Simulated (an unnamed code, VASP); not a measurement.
**NbB2: VASP beside the unnamed code**

Wanted: the spread between two codes on one cell, functional and k mesh.

Main program and level: unnamed code; plane waves, with VASP 6.6.1 beside it; relaxation of cell and atoms at r2SCAN.

## 1. Set-up

Symmetry: P6/mmm, No. 191, hexagonal system. The conventional cell has a = 3.110 Å, b = 3.110 Å, c = 3.270 Å, α = 90.00°, β = 90.00°, γ = 120.00°. Nearest to Nb lie 12 B at 2.43 Å. B has 3 B at 1.80 Å and 6 Nb at 2.43 Å nearest. Farther neighbours are not listed.

Structure file:

```xyz
3
Lattice="3.1100 0.0000 0.0000 -1.5550 2.6933 0.0000 0.0000 0.0000 3.2700" Properties=species:S:1:pos:R:3 pbc="T T T"
Nb    0.0000    0.0000    0.0000
B     0.0000    1.7956    1.6350
B     1.5550    0.8978    1.6350
```

## 2. VASP: relaxation of cell and atoms, r2SCAN

The relaxed volume is the usual yardstick between codes: its relative difference is about their pressure difference at one cell divided by the bulk modulus.

Lines of VASP's logs that name or quote its potential files are left out.

Input file INCAR:

```
SYSTEM = NbB2
PREC = Accurate
ENCUT = 520
EDIFF = 1E-06
NELM = 100
ISMEAR = -1
SIGMA = 0.05
LREAL = .FALSE.
ALGO = Normal
METAGGA = R2SCAN
LASPH = .TRUE.
NBANDS = 15
LORBIT = 11
LWAVE = .FALSE.
LCHARG = .FALSE.
KPAR = 4
IBRION = 2
NSW = 60
ISIF = 3
EDIFFG = -0.01
```

Input file POSCAR:

```
NbB2
1.0
    3.1100000000      0.0000000000      0.0000000000
   -1.5550000000      2.6933390058      0.0000000000
    0.0000000000      0.0000000000      3.2700000000
Nb B
1 2
Direct
    0.0000000000      0.0000000000      0.0000000000
    0.3333333333      0.6666666667      0.5000000000
    0.6666666667      0.3333333333      0.5000000000
```

Input file KPOINTS:

```
Automatic mesh
0
Gamma
7 7 6
0 0 0
```

PAW data sets: Nb_sv and B (PBE family, release 64).

Started as:

```console
mpirun -np 4 vasp_std
```

Numbers of over 12 decimals in the logs are rounded to 6 here.

Log:

```text
[banner, memory and clock lines left out]
running    4 mpi-ranks, on    1 nodes
 distrk:  each k-point on    1 cores,    4 groups
 distr:  one band on    1 cores,    1 groups

 POSCAR found type information on POSCAR NbB
 POSCAR found :  2 types and       3 ions
|                                                                             |
|               ----> ADVICE to this user running VASP <----                  |
|                                                                             |
|     You enforced a specific xc type in the INCAR file but a different       |
|     [... a line on the potential file left out ...]
|     I HOPE YOU KNOW WHAT YOU ARE DOING!                                     |
|                                                                             |

 LDA part: xc-table for (None), standard interpolation
 POSCAR, INCAR and KPOINTS ok, starting setup
 FFT: planning ... GRIDC
 FFT: planning ... GRID_SOFT
 FFT: planning ... GRID
 WAVECAR not read
 entering main loop
       N       E                     dE             d eps       ncg     rms          rms(c)
DAV:   1     0.122024967800E+03    0.12202E+03   -0.10165E+04   960   0.128E+03
DAV:   2    -0.441992412259E+02   -0.16622E+03   -0.16135E+03  1184   0.433E+02
DAV:   3    -0.509366521584E+02   -0.67374E+01   -0.65954E+01  1610   0.720E+01
DAV:   4    -0.510983110545E+02   -0.16166E+00   -0.16130E+00  1190   0.108E+01
DAV:   5    -0.511055752911E+02   -0.72642E-02   -0.72618E-02  1590   0.190E+00    0.139E+01
DAV:   6    -0.416909621386E+02    0.94146E+01   -0.10690E+01  1550   0.343E+01    0.260E+00
DAV:   7    -0.417514678908E+02   -0.60506E-01   -0.31084E-01  1115   0.509E+00    0.145E+00
DAV:   8    -0.417666794381E+02   -0.15212E-01   -0.36755E-02  1626   0.197E+00    0.275E-01
DAV:   9    -0.417673260354E+02   -0.64660E-03   -0.34731E-03  1448   0.570E-01    0.118E-01
DAV:  10    -0.417673400561E+02   -0.14021E-04   -0.33734E-04  1237   0.206E-01    0.320E-02
DAV:  11    -0.417673434756E+02   -0.34194E-05   -0.17380E-05  1427   0.391E-02    0.167E-02
DAV:  12    -0.417673432512E+02    0.22439E-06   -0.33351E-06  1139   0.197E-02
   1 F= -.41767343E+02 E0= -.41761511E+02  d E =-.417673E+02
[...]
2 F= -.41774395E+02 E0= -.41768740E+02  d E =-.705223E-02
[...]
3 F= -.41776540E+02 E0= -.41770865E+02  d E =-.919712E-02
[...]
4 F= -.41780221E+02 E0= -.41774757E+02  d E =-.368033E-02
 trial-energy change:   -0.003680  1 .order   -0.003528   -0.009153    0.002098
 step:   0.7709(harm=  0.7600)  dis= 0.00000  next Energy=   -41.780403 (dE=-0.386E-02)
 bond charge predicted
       N       E                     dE             d eps       ncg     rms          rms(c)
DAV:   1    -0.417809307973E+02   -0.71031E-03   -0.33386E-02  1121   0.203E+00    0.152E-01
DAV:   2    -0.417804889117E+02    0.44189E-03   -0.17728E-03  1282   0.445E-01    0.714E-02
DAV:   3    -0.417804031108E+02    0.85801E-04   -0.29536E-04  1458   0.162E-01    0.253E-02
DAV:   4    -0.417804047641E+02   -0.16534E-05   -0.27679E-05  1555   0.426E-02    0.112E-02
DAV:   5    -0.417804045423E+02    0.22187E-06   -0.34173E-06  1372   0.157E-02
   5 F= -.41780405E+02 E0= -.41774931E+02  d E =-.386417E-02
 curvature:  -0.51 expect dE=-0.878E-05 dE for cont linesearch -0.340E-08
 trial: gam=-0.01875 g(F)=  0.133E-48 g(S)=  0.172E-04 ort =-0.938E-05 (trialstep = 0.901E+00)
 search vector abs. value=  0.222E-04
 reached required accuracy - stopping structural energy minimisation
```

From OUTCAR (step 2):

```text
ion  position               nearest neighbor table
   1  0.000  0.000  0.000-   2 2.43   3 2.43   2 2.43   3 2.43   3 2.43   3 2.43   2 2.43   2 2.43
                             3 2.43   3 2.43   2 2.43   2 2.43
   2  0.333  0.667  0.500-   3 1.80   3 1.80   3 1.80   1 2.43   1 2.43   1 2.43   1 2.43   1 2.43
                             1 2.43
   3  0.667  0.333  0.500-   2 1.80   2 1.80   2 1.80   1 2.43   1 2.43   1 2.43   1 2.43   1 2.43
                             1 2.43

  LATTYP: Found a hexagonal cell.
 ALAT       =     3.1100000000
 C/A-ratio  =     1.0514469453

 Subroutine GETGRP returns: Found 24 space group operations
 (whereof 24 operations were pure point group operations)

The static configuration has the point symmetry D_6h.

 Found     32 irreducible k-points:

   k-points           NKPTS =     32   k-points in BZ     NKDIM =     32   number of bands    NBANDS=     15

   dimension x,y,z NGX =    24 NGY =   24 NGZ =   24
   dimension x,y,z NGXF=    48 NGYF=   48 NGZF=   48

   ENCUT  =  520.0 eV  38.22 Ry    6.18 a.u.   5.78  5.78  6.08*2*pi/ulx,y,z

   NELECT =      19.0000    total number of electrons

 k-points in reciprocal lattice and weights: Automatic mesh
   0.00000000  0.00000000  0.00000000       0.003
   0.14285714 -0.00000000  0.00000000       0.020
   0.28571429 -0.00000000  0.00000000       0.020
   0.42857143 -0.00000000  0.00000000       0.020
   0.14285714  0.14285714  0.00000000       0.020
   0.28571429  0.14285714  0.00000000       0.041
   0.42857143  0.14285714  0.00000000       0.020
   0.28571429  0.28571429  0.00000000       0.020
   0.00000000  0.00000000  0.16666667       0.007
[...]
0.42857143  0.14285714  0.50000000       0.020
   0.28571429  0.28571429  0.50000000       0.020

 average (electrostatic) potential at core
       1 -82.1637       2 -22.1140       3 -22.1140

 E-fermi :  12.8003

 k-point     1 :       0.0000    0.0000    0.0000
  band No.  band energies     occupation
    ...
      5      -2.6368      2.00000
      6       8.1524      2.00000
      7       8.1524      2.00000
      8       8.1756      2.00000
      9       9.1137      2.00000
     10      13.9480      0.00000
     11      13.9480      0.00000
     12      15.8624      0.00000
     13      15.8624      0.00000
     14      17.1228      0.00000
    ...

 k-point     2 :       0.1429   -0.0000    0.0000
  band No.  band energies     occupation
    ...
      5      -2.1997      2.00000
      6       7.0867      2.00000
      7       8.2407      2.00000
      8       8.4792      2.00000
      9       8.5312      2.00000
     10      13.7376      0.00000
     11      14.2002      0.00000
     12      14.7279      0.00000
     13      14.7994      0.00000
     14      18.2946      0.00000
    ...

 k-point     3 :       0.2857   -0.0000    0.0000
  band No.  band energies     occupation
    ...
      5      -1.0021      2.00000
      6       5.0174      2.00000
      7       7.6438      2.00000
      8       8.2701      2.00000
      9       8.6120      2.00000
     10      13.3069      0.00008
     11      13.6652      0.00000
     12      14.5354      0.00000
     13      15.2351      0.00000
     14      18.8431      0.00000
    ...

  Total       -0.0144750     -0.0144750     -0.0255039      0.0000000      0.0000000      0.0000000
  in kB       -0.8365790     -0.8365790     -1.4739924      0.0000000      0.0000000      0.0000000
  external PRESSURE =      -1.0490501 kB  Pullay stress =       0.0000000 kB

  energy-cutoff  :      520.00
  volume of cell :       27.72
      direct lattice vectors                 reciprocal lattice vectors
     3.095980170  0.000000000  0.000000000     0.322999485  0.186483840 -0.000000000
    -1.547990085  2.681197477  0.000000000    -0.000000000  0.372967679 -0.000000000
     0.000000000  0.000000000  3.339600893     0.000000000 -0.000000000  0.299436978

 POSITION                                       TOTAL-FORCE (eV/Angst)
 -----------------------------------------------------------------------------------
      0.00000      0.00000      0.00000         0.000000     -0.000000      0.000000
     -0.00000      1.78746      1.66980        -0.000000     -0.000000     -0.000000
      1.54799      0.89373      1.66980         0.000000      0.000000      0.000000
 -----------------------------------------------------------------------------------
    total drift:                               -0.000000      0.000000      0.000000

  FREE ENERGIE OF THE ION-ELECTRON SYSTEM (eV)
  ---------------------------------------------------
  free  energy   TOTEN  =       -41.7804045423 eV

  energy  without entropy=      -41.7694583825  energy(sigma->0) =      -41.77493146

 reached required accuracy - stopping structural energy minimisation

 total charge
# of ion       s       p       d       tot
------------------------------------------
    1        2.148   6.053   2.530  10.731
    2        0.680   1.293   0.000   1.973
    3        0.680   1.293   0.000   1.973
--------------------------------------------------
tot          3.508   8.639   2.530  14.677

[... 3 further parts left out ...]
```

This run has no spin polarisation. Its electron count is odd, so without a moment it is a metal by construction. The k-mesh is coarse for a metal.

## 3. The unnamed code: relaxation of cell and atoms, r2SCAN

The unnamed code runs on its default PAW (the set named soft_2) files.

The same cell, functional, mesh and smearing now go to the unnamed code, which takes its cutoff from its data sets.

Input file input.yaml:

```yaml
crystal:
  lattice:
    - [3.11, 0.0, 0.0]
    - [-1.555, 2.6933390058, 0.0]
    - [0.0, 0.0, 3.27]
  atoms:
    - { symbol: Nb, position: [0.0, 0.0, 0.0] }
    - { symbol: B, position: [0.3333333333, 0.6666666667, 0.5] }
    - { symbol: B, position: [0.6666666667, 0.3333333333, 0.5] }
hamiltonian:
  xc: r2scan
  pseudopotentials: { kind: paw }
kpoints:
  mp_grid: { grid: [7, 7, 6] }
scf:
  occupations: { method: fermi_dirac, width: 0.05 }
relax:
  f_tol: 0.01
  max_steps: 60
  cell: { stress_tol: 0.05 }
output:
  forces: true
  stress: true
  write_density: true
  write_potential: true
  elf: true
  volumetric_format: npy
```

Started as:

```console
dft run input.yaml --threads 4 --pin off --max-ram 9216MiB --backend cpu --events-out ev --progress --plain --runs-dir out
```

Log:

```text
Engine: dft, aarch64-unknown-linux-gnu
Pseudopotentials: kind: paw
Pseudopotential: Nb, paw, valence charge 13, recommended cutoff 500 eV (meta_gga), Nb.paw
Pseudopotential: B, paw, valence charge 3, recommended cutoff 500 eV (meta_gga), B.paw
Functional definition: r2SCAN
  parameter k0 = 0.174
  parameter k1 = 0.065
  parameter a1 = 4.9479
  exchange = r2scan_x(k0 = k0, k1 = k1, a1 = a1)
  correlation = r2scan_c
Crystal: 3 atoms, lattice volume = 27.390 Å³
Basis set: ecut = 500 eV, 719 PW (Γ), exchange–correlation on 96×96×96 points (64 copies of the dense FFT grid, shifted against one another)
Bands: 14, of which v1, the nominal top of the filled ones, is band 10 counted from 1 (9 counted from 0)
Symmetry: 24 space group operations
Space group: P6/mmm (ITA 191), of the structure as read, at distance tolerance 3.0e-5 Å
k-points: 32 of 294
Non-local potential: Nb, projectors of the file, l = 0: 3, l = 1: 2, l = 2: 2, l = 3: 1
Non-local potential: B, projectors of the file, l = 0: 2, l = 1: 2, l = 2: 1
PAW form: soft (Blöchl's): semilocal exchange-correlation on the pseudo side does not see the compensation charge
PAW frozen core: Nb, regenerated for the run's functional (the file was generated under x = pbe(κ = 0.804, μ = 0.219515), c = pbe(β = 0.066725))
PAW frozen core: B, regenerated for the run's functional (the file was generated under x = pbe(κ = 0.804, μ = 0.219515), c = pbe(β = 0.066725))
PAW one-centre angular grid: Nb, 590 points (default); XC on 160 Gauss nodes
PAW one-centre angular grid: B, 302 points (default); XC on 160 Gauss nodes
Initial density: superposition of atomic densities (neutral atoms: chi_scale 0, normalization atom), corrected by the library's trained network
Initial wavefunctions: pseudopotential atomic-orbital guess
Functional: x = r2scan, c = r2scan; τ floored in thin density (d = 2e-4 eV/Å³)
SCF iter   1: F=—  HF=-4878.932447 eV  |F-HF|=—  |Δ(HF+E_count)|=         —  Δρ=7.42e-3  dr2=7.24e-3  dr2_τ=2.73e-1  ethr=1.77e-3  ⟨swp⟩=6.0  Hψ=2581  notcnv=0
preconditioner: auto → none  [metal: Δε(μ)=0.073 eV  Ē_g=10.041 eV  σ=0.050 eV  W_gap=0.33  n_scr=8 (ndim 8)  ℏωp=23.5 eV  f_vac=0.000  D(μ)=1.37/eV (n_scr^D=8)  sad-step TF]
SCF iter   2: F=—  HF=-4878.971875 eV  |F-HF|=—  |Δ(HF+E_count)|=   3.94e-2  Δρ=4.95e-3  dr2=3.03e-3  dr2_τ=1.52e-4  ethr=3.81e-5  ⟨swp⟩=2.0  Hψ=1040  notcnv=0  defer=5
SCF iter   3: F=—  HF=-4878.972295 eV  |F-HF|=—  |Δ(HF+E_count)|=   4.21e-4  Δρ=2.21e-3  dr2=2.56e-3  dr2_τ=1.90e-4  ethr=1.60e-5  ⟨swp⟩=2.1  Hψ=706  notcnv=0  defer=5
SCF iter   4: F=—  HF=-4878.971638 eV  |F-HF|=—  |Δ(HF+E_count)|=   6.57e-4  Δρ=5.67e-4  dr2=5.61e-5  dr2_τ=1.36e-5  ethr=1.35e-5  ⟨swp⟩=2.2  Hψ=619  notcnv=0  defer=5
SCF iter   5: F=—  HF=-4878.971646 eV  |F-HF|=—  |Δ(HF+E_count)|=   7.67e-6  Δρ=1.25e-4  dr2=2.49e-6  dr2_τ=3.72e-7  ethr=2.95e-7  ⟨swp⟩=2.1  Hψ=659  notcnv=0  defer=5
SCF iter   6: F=-4878.971647 eV  HF=-4878.971647 eV  |F-HF|=1.21e-8  |Δ(HF+E_count)|=   1.23e-6  Δρ=2.40e-5  dr2=7.00e-8  dr2_τ=2.42e-8  ethr=5.26e-10  ⟨swp⟩=6.4  Hψ=2771  notcnv=0
SCF 1 converged in 6 iterations: F = -4878.971647 eV  dr2 = 7.00e-8
  greatest PAW one-centre occupation: 1.000 electrons in one spin orbital (limit 2), on the Nb atom at site 0 (counted from 0), in its partial waves of l = 0
relax step   1: F+E_penalty+E_count = -4878.97164707 eV  Δ(F+E_penalty+E_count) = +0.000e0 eV  max|allowed force component| = 2.159e-16 eV/Å  Δτ_max = 0.0000 Å  P = +3.274 GPa  Ω = 27.390 Å³  (6 SCF iters, dr2 threshold 1.00e-7 eV, accepted)
[...]
relax step   2: F+E_penalty+E_count = -4878.98443742 eV  Δ(F+E_penalty+E_count) = -1.279e-2 eV  max|allowed force component| = 2.529e-16 eV/Å  Δτ_max = 0.0000 Å  P = -1.691 GPa  Ω = 27.893 Å³  energy of the carried Pulay correction = -2.330e-4 eV  (6 SCF iters, dr2 threshold 3.00e-7 eV, accepted)
[...]
relax step   3: F+E_penalty+E_count = -4878.98541318 eV  Δ(F+E_penalty+E_count) = -9.758e-4 eV  max|allowed force component| = 1.542e-16 eV/Å  Δτ_max = 0.0000 Å  P = -0.110 GPa  Ω = 27.739 Å³  energy of the carried Pulay correction = -1.633e-4 eV  (5 SCF iters, dr2 threshold 3.00e-7 eV, accepted)
[...]
relax step   4: F+E_penalty+E_count = -4878.98542153 eV  Δ(F+E_penalty+E_count) = -8.344e-6 eV  max|allowed force component| = 8.142e-16 eV/Å  Δτ_max = 0.0000 Å  P = +0.001 GPa  Ω = 27.728 Å³  energy of the carried Pulay correction = -1.586e-4 eV  (3 SCF iters, dr2 threshold 3.52e-8 eV, accepted)
[...]
relax step   5: F+E_penalty+E_count = -4878.98561285 eV  Δ(F+E_penalty+E_count) = -1.913e-4 eV  max|allowed force component| = 7.957e-16 eV/Å  Δτ_max = 0.0000 Å  P = +0.008 GPa  Ω = 27.728 Å³  stress off target by 1.70e-2 GPa  SCF on the basis re-selected at this cell (its energy is not comparable with the rows above)  (5 SCF iters)
basis re-selected at this cell: Δ(F+E_penalty+E_count) = -1.913e-4 eV, ΔP = +0.007 GPa vs the last step (what re-selecting the basis moved, of the pressure what is left beyond the Pulay correction that the steps carried, after the strain that the cell walked since its last selection, with what the two solves' SCF thresholds leave and, on support functions, any second-order correction that the steps lacked; it is no measure of the basis error at this ecutwfc). The dense FFT grid was sized anew with the basis: this SCF ran on 24×24×25 points, the steps before it on 24×24×24, so part of this shift can come from that change (see relax.cell in the input reference). [rest of the remark cut]
SCF converged after 5 iterations
Free energy (F): -4878.985613 eV
Harris-Foulkes:  -4878.985613 eV  (|F-HF|=5.00e-11)
Internal energy: -4878.974599 eV  (E = F + TS)
E sigma→0 (E₀):  -4878.980106 eV
Entropy (-TS):   -0.011014 eV (-3.671 meV/atom)
Fermi energy:    18.720018 eV
--- Per-component energies (eV) ---
  E_band       = -33.137898
  E_kinetic    = 496.034085
  E_local      = -705.979596  (includes V_loc(G=0)·N_el)
  E_nonlocal   = 139.703078
  E_hartree    = 227.208848
  E_xc         = -235.034565
  E_vxc        = -322.806220  (∫ρ·V_xc dr)
  E_paw        = -3250.030792  (= ΣΔE_a)
  E_vpaw       = -113.268688  (= ΣTr[D̂ρ^β])
  E_aug_tail   = 0.000002  (compensation charges beyond the density's cutoff)
  E_vtau       = 18.761744  (kinetic-family band-sum trace: ∫τ·v_τ [+ j·A + Jᵃ·Aᵃ] dr)
  E_ewald      = -1550.646344
  E_core_change = -0.229315  (= ΣΔE_core)
  E_smearing   = -0.011014  (= −TS)
  E_closure    = -0.000000  (closes the sum)
  Σ components = -4878.985613   (vs F -4878.985613, Δ=0.00e0)
--- Forces (eV/Å), atoms counted from 1 ---
  atom   1  Nb     0.00000000     0.00000000     0.00000000
  atom   2  B     -0.00000000    -0.00000000    -0.00000000
  atom   3  B      0.00000000     0.00000000     0.00000000
  max |Σ_I F_I| component: 3.70e-17 eV/Å
--- Stress (GPa, compression-positive) ---
        0.002780       0.000000       0.000000
       -0.000000       0.002780      -0.000000
       -0.000000      -0.000000       0.017050
  P = ⅓ Tr σ = 0.0075 GPa (0.075 kbar)
--- Band table (eV; the first three rows and the last of 32) ---
  k-point 0: bands = [... 6 lower, 14.0740, 14.0957, 15.0321, 19.8729, 19.8729, 21.7747, 21.7747, 23.0426]
  k-point 1: bands = [... 6 lower, 14.3955, 14.3955, 16.4078, 18.6130, 18.6130, 20.8440, 20.8440, 23.0595]
  k-point 2: bands = [... 6 lower, 15.3340, 15.3340, 17.2677, 17.2677, 18.1460, 18.9191, 18.9191, 23.0954]
  k-point 31: bands = [... 6 lower, 11.9857, 13.8281, 13.8355, 20.7588, 22.7195, 22.7428, 23.6199, 24.8115]
--- Relaxed structure (4 steps of the walk, 4 accepted, 1 SCFs on fresh bases) ---
  F+E_penalty+E_count = -4878.98561285 eV   max|allowed force component| = 7.957e-16 eV/Å   (the final SCF, on the basis selected at the relaxed cell)
  cell:  # Å, volume = 27.7283 Å³
    - [3.095807, 0.0, 0]
    - [-1.547904, 2.681048, 0]
    - [0, 0, 3.340761]
  atoms:
    - { symbol: Nb, position: [0, 0, 0.0] }
    - { symbol: B, position: [0.333333, 0.666667, 0.500000] }
    - { symbol: B, position: [0.666667, 0.333333, 0.500000] }
```

Elapsed: 2.8 s, on 4 threads of Arm Neoverse V2, shared host; peak memory 0.38 GiB; 8.4 s of CPU time.

## 4. Differences

Known differences besides the PAW data sets themselves: VASP keeps PBE cores, the unnamed code makes them for the functional; both relaxations stop at a tolerance, which leaves soft axes loose, and VASP keeps its plane-wave basis; the cutoff is 500 eV in the unnamed code and 520 eV in VASP; the unnamed code adds a Pulay correction to the stress that steers its cell, VASP none. Total energies have different zeros and are not compared.

Both answers:

```csv
quantity,unnamed code,VASP,difference
volume (Å³),27.73,27.72,+0.02 %
"edge a after relaxation, in the typed setting (Å)",3.096,3.096,-0.01 %
"edge c after relaxation, in the typed setting (Å)",3.341,3.340,+0.04 %
```

The walks stopped with 0.01 GPa left in the unnamed code and -0.10 GPa in VASP; each walk ends within a tolerance, so the volume difference is uncertain by about these residues over the bulk modulus, most in soft cells.

## 5. Summary of results

- difference in edge c after relaxation, in the typed setting (relaxation of cell and atoms, r2SCAN): 0.036 %

**Reading.** The difference in edge c after relaxation, in the typed setting is 0.036 % (relaxation of cell and atoms, r2SCAN), within the 1.2 % picked in this series as the mark of a large difference, as far as the stopping tolerances let one tell. Differences of this kind measure data sets and numerical settings, not the functional's error against experiment.

[Lines on the potential files, build, host, timing and source positions are cut from VASP's logs without a mark.]

[Logs are printed without paths, hosts, clocks, repeated set-up lines and the standing remarks that a program may print on its own settings, such as how far it seeks lower states.]

[Hosts, paths, dates, database ids (printed as entryN), source tags and the programs' standing remarks are cut or masked in the printed files.]
